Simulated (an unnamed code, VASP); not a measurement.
## Cross-check of FeBO3 between VASP and the unnamed code

Aim: how closely do two programs agree when they are given the same cell, functional and k mesh? The cell is taken from a series of VASP runs on this material, whose earlier steps may have relaxed, scaled or displaced it; both programs get it as it stands.

Program: the unnamed code. Level of theory: plane waves, with VASP 6.6.1 beside it; single point at PBE, DFT+U. Results are calculated unless marked as measured.

In doubt: warnings of the run leave room for a lower electronic state, so energies may not be the lowest and differences between runs may mislead.

### Step 1. Set-up

It takes space group R-3c (No. 167, trigonal). The conventional cell has a = 4.626 Å, b = 4.626 Å, c = 14.493 Å, α = 90.00°, β = 90.00°, γ = 120.00°. Nearest to Fe lie 6 O at 2.03 Å. B has 3 O at 1.38 Å nearest. Nearest to O lie 1 B at 1.38 Å and 2 Fe at 2.03 Å. Nearest to O lie 1 B at 1.38 Å and 2 Fe at 2.03 Å. Farther neighbours and most contacts between anions are not listed.

### Step 2. VASP: single point, PBE, DFT+U

With cell and atoms fixed, the geometry can't cause a difference; cores, projectors, grids and the points listed under the comparison can.

Lines of VASP's logs that name or quote its potential files are left out.

The input, INCAR:

```
SYSTEM = FeBO3
PREC = Normal
ENCUT = 480
EDIFF = 1E-06
NELM = 150
ISMEAR = -1
SIGMA = 0.02
LREAL = Auto
ALGO = Normal
GGA = PE
NBANDS = 78
ISPIN = 2
MAGMOM = 4 -4 4 -4 0 0 0 0 0 0 0 0 0 0 0 0 0 0 0 0
LDAU = .TRUE.
LDAUTYPE = 2
LDAUL = 2 -1 -1
LDAUU = 4.5 0 0
LDAUJ = 0 0 0
LDAUPRINT = 1
LASPH = .TRUE.
LMAXMIX = 4
LORBIT = 11
LWAVE = .FALSE.
LCHARG = .FALSE.
KPAR = 4
AMIX = 0.2
BMIX = 1E-04
AMIX_MAG = 0.8
BMIX_MAG = 1E-04
```

The input, POSCAR:

```
FeBO3
1.0
    2.3130000000      1.3354111726      4.8310000000
   -2.3130000000      1.3354111726      4.8310000000
    0.0000000000     -5.3416446906      9.6620000000
Fe B O
4 4 12
Direct
    0.0000000000      0.0000000000      0.0000000000
    0.0000000000      0.0000000000      0.5000000000
    0.5000000000      0.5000000000      0.2500000000
    0.5000000000      0.5000000000      0.7500000000
    0.2500000000      0.2500000000      0.1250000000
    0.2500000000      0.2500000000      0.6250000000
    0.7500000000      0.7500000000      0.3750000000
    0.7500000000      0.7500000000      0.8750000000
    0.5481000000      0.9519000000      0.1250000000
    0.5481000000      0.9519000000      0.6250000000
    0.2500000000      0.5481000000      0.4759500000
    0.2500000000      0.5481000000      0.9759500000
    0.9519000000      0.2500000000      0.2740500000
    0.9519000000      0.2500000000      0.7740500000
    0.4519000000      0.0481000000      0.3750000000
    0.4519000000      0.0481000000      0.8750000000
    0.7500000000      0.4519000000      0.0240500000
    0.7500000000      0.4519000000      0.5240500000
    0.0481000000      0.7500000000      0.2259500000
    0.0481000000      0.7500000000      0.7259500000
```

The input, KPOINTS:

```
Automatic mesh
0
Gamma
6 6 3
0 0 0
```

The projector-augmented-wave data sets are Fe, B and O (PBE family, release 64).

Launch:

```sh
$ mpirun -np 4 vasp_std
```

Numbers of over 12 decimals in the logs are rounded to 6 here.

What it wrote:

```text
[banner, memory and clock lines left out]
running    4 mpi-ranks, on    1 nodes
 distrk:  each k-point on    1 cores,    4 groups
 distr:  one band on    1 cores,    1 groups

 POSCAR found type information on POSCAR FeB O
 POSCAR found :  3 types and      20 ions
 LDA part: xc-table for (Slater+PW92), standard interpolation
|                                                                             |
|           W    W    AA    RRRRR   N    N  II  N    N   GGGG   !!!           |
|           W    W   A  A   R    R  NN   N  II  NN   N  G    G  !!!           |
|           W    W  A    A  R    R  N N  N  II  N N  N  G       !!!           |
|           W WW W  AAAAAA  RRRRR   N  N N  II  N  N N  G  GGG   !            |
|           WW  WW  A    A  R   R   N   NN  II  N   NN  G    G                |
|           W    W  A    A  R    R  N    N  II  N    N   GGGG   !!!           |
|                                                                             |
|     Your reciprocal lattice and k-lattice belong to different lattice       |
|     classes:                                                                |
|                                                                             |
|        The reciprocal lattice is base-centered monoclinic,                  |
|        whereas your k-lattice is rhombohedral (trigonal).                   |
|                                                                             |
|     Results are often still useful ...                                      |
|                                                                             |

 POSCAR, INCAR and KPOINTS ok, starting setup
 FFT: planning ... GRIDC
 FFT: planning ... GRID_SOFT
 FFT: planning ... GRID
 WAVECAR not read
 entering main loop
       N       E                     dE             d eps       ncg     rms          rms(c)
DAV:   1     0.147001103346E+04    0.14700E+04   -0.50749E+04 10616   0.154E+03
DAV:   2     0.657170192049E+02   -0.14043E+04   -0.12609E+04 11330   0.451E+02
DAV:   3    -0.168038171790E+03   -0.23376E+03   -0.22489E+03 12510   0.211E+02
DAV:   4    -0.182061575415E+03   -0.14023E+02   -0.13897E+02 13088   0.580E+01
DAV:   5    -0.182648125367E+03   -0.58655E+00   -0.58574E+00 15336   0.109E+01    0.524E+01
DAV:   6    -0.153508189637E+03    0.29140E+02   -0.55571E+01 17522   0.606E+01    0.528E+01
DAV:   7    -0.148270495396E+03    0.52377E+01   -0.20303E+01 17528   0.564E+01    0.526E+01
DAV:   8    -0.150324509816E+03   -0.20540E+01   -0.59143E+00 13552   0.444E+01    0.300E+01
DAV:   9    -0.151091779064E+03   -0.76727E+00   -0.28981E+01 15376   0.129E+02    0.627E+01
DAV:  10    -0.148791317410E+03    0.23005E+01   -0.34083E+01 14496   0.796E+01    0.123E+01
DAV:  11    -0.148619392705E+03    0.17192E+00   -0.21566E+00 15202   0.129E+01    0.662E+00
DAV:  12    -0.148193261654E+03    0.42613E+00   -0.87480E-01 16184   0.192E+01    0.195E+00
DAV:  13    -0.148223699117E+03   -0.30437E-01   -0.42822E-01 13544   0.312E+00    0.143E+00
DAV:  14    -0.148223675194E+03    0.23923E-04   -0.18413E-02 15712   0.164E+00    0.104E+00
DAV:  15    -0.148223801167E+03   -0.12597E-03   -0.16487E-02 14728   0.119E+00    0.515E-01
DAV:  16    -0.148222628469E+03    0.11727E-02   -0.34689E-03 14256   0.103E+00    0.235E-01
DAV:  17    -0.148222512379E+03    0.11609E-03   -0.32409E-03 13568   0.278E-01    0.133E-01
DAV:  18    -0.148222748151E+03   -0.23577E-03   -0.84366E-04 17896   0.418E-01    0.142E-01
DAV:  19    -0.148222747731E+03    0.42049E-06   -0.53067E-04 13244   0.295E-01    0.829E-02
DAV:  20    -0.148222743128E+03    0.46025E-05   -0.64563E-05 12136   0.607E-02    0.422E-02
DAV:  21    -0.148222731803E+03    0.11325E-04   -0.10833E-04 18096   0.127E-01    0.474E-02
DAV:  22    -0.148222729343E+03    0.24602E-05   -0.17830E-05 14512   0.548E-02    0.540E-03
DAV:  23    -0.148222729460E+03   -0.11697E-06   -0.27809E-06  7756   0.913E-03
   1 F= -.14822273E+03 E0= -.14822273E+03  d E =-.575785E-12  mag=     0.0000
```

Hardware: 4 MPI ranks of AMD EPYC 9R45 (Zen 5), shared host.

Parts of OUTCAR (step 2):

```text
ion  position               nearest neighbor table
   1  0.000  0.000  0.000-   9 2.03  16 2.03  12 2.03  17 2.03  14 2.03  19 2.03
   2  0.000  0.000  0.500-  10 2.03  15 2.03  11 2.03  18 2.03  13 2.03  20 2.03
   3  0.500  0.500  0.250-   9 2.03  15 2.03  13 2.03  19 2.03  17 2.03  11 2.03
   4  0.500  0.500  0.750-  10 2.03  16 2.03  14 2.03  20 2.03  18 2.03  12 2.03
   5  0.250  0.250  0.125-  12 1.38  13 1.38   9 1.38
   6  0.250  0.250  0.625-  11 1.38  14 1.38  10 1.38
   7  0.750  0.750  0.375-  18 1.38  19 1.38  15 1.38
   8  0.750  0.750  0.875-  17 1.38  20 1.38  16 1.38
   9  0.548  0.952  0.125-   5 1.38   3 2.03   1 2.03
  10  0.548  0.952  0.625-   6 1.38   4 2.03   2 2.03
  11  0.250  0.548  0.476-   6 1.38   2 2.03   3 2.03
  12  0.250  0.548  0.976-   5 1.38   1 2.03   4 2.03
  13  0.952  0.250  0.274-   5 1.38   3 2.03   2 2.03
  14  0.952  0.250  0.774-   6 1.38   4 2.03   1 2.03
  15  0.452  0.048  0.375-   7 1.38   3 2.03   2 2.03
  16  0.452  0.048  0.875-   8 1.38   4 2.03   1 2.03
  17  0.750  0.452  0.024-   8 1.38   1 2.03   3 2.03
  18  0.750  0.452  0.524-   7 1.38   2 2.03   4 2.03
  19  0.048  0.750  0.226-   7 1.38   3 2.03   1 2.03
  20  0.048  0.750  0.726-   8 1.38   4 2.03   2 2.03

  LATTYP: Found a base centered monoclinic cell.
 ALAT       =    10.0243471608
 B/A-ratio  =     0.4614764359
 C/A-ratio  =     0.7993006335
 COS(beta)  =    -0.2664335445

 Subroutine GETGRP returns: Found  4 space group operations
 (whereof  2 operations were pure point group operations)

The static configuration has the point symmetry S_2 .
 The point group associated with its full space group is C_2h.

 Found     34 irreducible k-points:

   k-points           NKPTS =     34   k-points in BZ     NKDIM =     34   number of bands    NBANDS=     78

   dimension x,y,z NGX =    30 NGY =   30 NGZ =   60
   dimension x,y,z NGXF=    60 NGYF=   60 NGZF=  120

   ENCUT  =  480.0 eV  35.28 Ry    5.94 a.u.   9.86  9.86 19.72*2*pi/ulx,y,z

   NELECT =     116.0000    total number of electrons

 k-points in reciprocal lattice and weights: Automatic mesh
   0.00000000  0.00000000  0.00000000       0.009
   0.16666667  0.00000000 -0.00000000       0.037
   0.33333333 -0.00000000 -0.00000000       0.037
   0.50000000  0.00000000  0.00000000       0.019
   0.16666667  0.16666667 -0.00000000       0.019
   0.33333333  0.16666667 -0.00000000       0.037
   0.50000000  0.16666667 -0.00000000       0.037
  -0.33333333  0.16666667  0.00000000       0.037
  -0.16666667  0.16666667  0.00000000       0.019
[...]
-0.16666667 -0.33333333  0.33333333       0.037
  -0.16666667 -0.16666667  0.33333333       0.019

atom =   1  type =  1  l = 2

 onsite density matrix

spin component  1

  0.9996  0.0346  0.0000  0.0100 -0.0000
  0.0346  1.0302 -0.0000 -0.0000  0.0100
  0.0000 -0.0000  0.9799  0.0001  0.0000
  0.0100 -0.0000  0.0001  1.0303 -0.0347
 -0.0000  0.0100  0.0000 -0.0347  0.9997

spin component  2

  0.1219  0.0876  0.0001  0.0470  0.0001
  0.0876  0.2035  0.0001  0.0002  0.0469
  0.0001  0.0001  0.0801 -0.0005 -0.0003
  0.0470  0.0002 -0.0005  0.2031 -0.0876
  0.0001  0.0469 -0.0003 -0.0876  0.1211

 occupancies and eigenvectors

  o =  0.0546  v =  0.0000  0.0000  0.0000  0.0000  0.0000 -0.1891 -0.1439  0.0227  0.5371  0.8090      0.0000  0.0000  0.0000  0.0000  0.0000  0.0000  0.0000  0.0000  0.0000  0.0000
  o =  0.0554  v =  0.0000  0.0000  0.0000  0.0000  0.0000  0.8088 -0.5377 -0.0035 -0.1443  0.1893      0.0000  0.0000  0.0000  0.0000  0.0000  0.0000  0.0000  0.0000  0.0000  0.0000
  o =  0.0801  v =  0.0000  0.0000  0.0000  0.0000  0.0000  0.0073  0.0012  0.9997 -0.0118 -0.0183      0.0000  0.0000  0.0000  0.0000  0.0000  0.0000  0.0000  0.0000  0.0000  0.0000
[...]
k-point     2 :       0.1667    0.0000   -0.0000
  band No.  band energies     occupation
    ...
     54       2.4123      1.00000
     55       2.4536      1.00000
     56       2.6426      1.00000
     57       2.7181      1.00000
     58       2.8009      1.00000
     59       5.3019      0.00000
     60       5.3392      0.00000
     61       5.4016      0.00000
     62       5.4425      0.00000
     63       5.5033      0.00000
    ...

 k-point     3 :       0.3333   -0.0000   -0.0000
  band No.  band energies     occupation
    ...
     54       2.2386      1.00000
     55       2.4165      1.00000
     56       2.5377      1.00000
     57       2.6875      1.00000
     58       2.8234      1.00000
     59       5.2225      0.00000
     60       5.3131      0.00000
     61       5.3581      0.00000
     62       5.4721      0.00000
     63       5.6003      0.00000
    ...

 k-point     4 :       0.5000    0.0000    0.0000
  band No.  band energies     occupation
    ...
     54       2.2697      1.00000
     55       2.3856      1.00000
     56       2.5413      1.00000
     57       2.6471      1.00000
     58       2.9047      1.00000
     59       5.1942      0.00000
     60       5.3102      0.00000
     61       5.3524      0.00000
     62       5.4777      0.00000
     63       5.6497      0.00000
    ...

 k-point     5 :       0.1667    0.1667   -0.0000
  band No.  band energies     occupation
    ...
     54       2.4115      1.00000
     55       2.5092      1.00000
     56       2.5248      1.00000
     57       2.6119      1.00000
     58       2.7503      1.00000
     59       5.2772      0.00000
     60       5.3670      0.00000
     61       5.4248      0.00000
     62       5.4581      0.00000
     63       5.5467      0.00000
    ...

 k-point     6 :       0.3333    0.1667   -0.0000
  band No.  band energies     occupation
    ...
     54       2.2044      1.00000
     55       2.3701      1.00000
     56       2.4591      1.00000
     57       2.5645      1.00000
     58       2.6740      1.00000
     59       5.2373      0.00000
     60       5.3235      0.00000
     61       5.3997      0.00000
     62       5.4902      0.00000
     63       5.6026      0.00000
    ...

 spin component 2
 k-point     1 :       0.0000    0.0000    0.0000
  band No.  band energies     occupation
    ...
     54       2.3725      1.00000
     55       2.7012      1.00000
     56       2.7109      1.00000
     57       2.7366      1.00000
     58       2.8403      1.00000
     59       5.3118      0.00000
     60       5.4044      0.00000
     61       5.4338      0.00000
     62       5.4570      0.00000
     63       5.4614      0.00000
    ...

  Total        6.2252727      6.3179811      3.9309983      0.0000000      0.0309287      0.0000000
  in kB       55.7006214     56.5301297     35.1726032      0.0000000      0.2767347      0.0000000
  external PRESSURE =      49.1344514 kB  Pullay stress =       0.0000000 kB

  energy-cutoff  :      480.00
  volume of cell :      179.06
      direct lattice vectors                 reciprocal lattice vectors
     2.313000000  1.335411173  4.831000000     0.216169477  0.124805506  0.068998827
    -2.313000000  1.335411173  4.831000000    -0.216169477  0.124805506  0.068998827
     0.000000000 -5.341644691  9.662000000     0.000000000 -0.124805506  0.034499414

 POSITION                                       TOTAL-FORCE (eV/Angst)
 -----------------------------------------------------------------------------------
      0.00000      0.00000      0.00000         0.096948      0.098096     -0.023825
      0.00000     -2.67082      4.83100         0.096948      0.098096     -0.023825
      0.00000     -0.00000      7.24650         0.096948     -0.098096      0.023825
      0.00000     -2.67082     12.07750         0.096948     -0.098096      0.023825
      0.00000     -0.00000      3.62325         0.087352     -0.000000     -0.000000
      0.00000     -2.67082      8.45425         0.087352     -0.000000     -0.000000
      0.00000     -0.00000     10.86975         0.079754     -0.000000     -0.000000
      0.00000     -2.67082     15.70075         0.079754     -0.000000      0.000000
     -0.93399      1.33541      8.45425         0.043311     -0.000000      0.000000
     -0.93399     -1.33541     13.28525         0.043311     -0.000000     -0.000000
     -0.68951     -1.47656      8.45425        -0.112191      0.195054     -0.003833
     -0.68951     -4.14739     13.28525        -0.112191      0.195054     -0.003833
      1.62349      0.14115      8.45425        -0.112191     -0.195054      0.003833
      1.62349     -2.52967     13.28525        -0.112191     -0.195054      0.003833
      0.93399     -1.33541      6.03875        -0.234048     -0.000000      0.000000
      0.93399     -4.00623     10.86975        -0.234048     -0.000000      0.000000
      0.68951      1.47656      6.03875         0.027058     -0.051416     -0.009034
      0.68951     -1.19426     10.86975         0.027058     -0.051416     -0.009034
     -1.62349     -0.14115      6.03875         0.027058      0.051416      0.009034
     -1.62349     -2.81198     10.86975         0.027058      0.051416      0.009034
 -----------------------------------------------------------------------------------
    total drift:                                0.000064     -0.000000      0.000000

  FREE ENERGIE OF THE ION-ELECTRON SYSTEM (eV)
  ---------------------------------------------------
  free  energy   TOTEN  =      -148.2227294597 eV

  energy  without entropy=     -148.2227294597  energy(sigma->0) =     -148.22272946

 total charge
# of ion       s       p       d       tot
------------------------------------------
    1        0.361   0.520   5.745   6.626
    2        0.361   0.520   5.745   6.626
    3        0.361   0.520   5.745   6.626
    4        0.361   0.520   5.745   6.626
    5        0.737   1.433   0.000   2.169
    6        0.737   1.433   0.000   2.169
    7        0.737   1.433   0.000   2.170
    8        0.737   1.433   0.000   2.170
    9        1.560   3.608   0.000   5.168
   10        1.560   3.608   0.000   5.168
   11        1.562   3.603   0.000   5.165
   12        1.562   3.603   0.000   5.165
   13        1.562   3.603   0.000   5.165
   14        1.562   3.603   0.000   5.165
   15        1.562   3.603   0.000   5.165
   16        1.562   3.603   0.000   5.165
   17        1.561   3.607   0.000   5.168
   18        1.561   3.607   0.000   5.168
   19        1.561   3.607   0.000   5.168
   20        1.561   3.607   0.000   5.168
--------------------------------------------------
tot         23.125  51.073  22.980  97.178

 magnetization (x)
# of ion       s       p       d       tot
------------------------------------------
    1        0.018   0.021   4.303   4.343
    2       -0.018  -0.021  -4.303  -4.343
    3        0.018   0.021   4.303   4.343
    4       -0.018  -0.021  -4.303  -4.343
    5        0.001   0.005   0.000   0.007
    6       -0.001  -0.005   0.000  -0.007
    7        0.000   0.000   0.000   0.000
    8        0.000   0.000   0.000   0.000
    9        0.012   0.143   0.000   0.154
   10       -0.012  -0.143   0.000  -0.154
   11        0.000  -0.000   0.000   0.000
   12       -0.000   0.000   0.000  -0.000
   13       -0.000   0.000   0.000  -0.000
   14        0.000  -0.000   0.000   0.000
   15        0.000   0.000   0.000   0.000
   16        0.000   0.000   0.000   0.000
   17        0.011   0.126   0.000   0.137
   18       -0.011  -0.126   0.000  -0.137
   19        0.011   0.126   0.000   0.137
   20       -0.011  -0.126   0.000  -0.137
--------------------------------------------------
tot          0.000   0.000   0.000   0.000
```

The run ends at a pressure of 4.91 GPa, with forces up to 0.23 eV/Å.

[end of part 1 of 2]

[Lines on the potential files, build, host, timing and source positions are cut from VASP's logs without a mark.]

[Logs are printed without paths, hosts, clocks, repeated set-up lines and the standing remarks that a program may print on its own settings, such as how far it seeks lower states.]

[Hosts, paths, dates, database ids (printed as entryN), source tags and the programs' standing remarks are cut or masked in the printed files.]
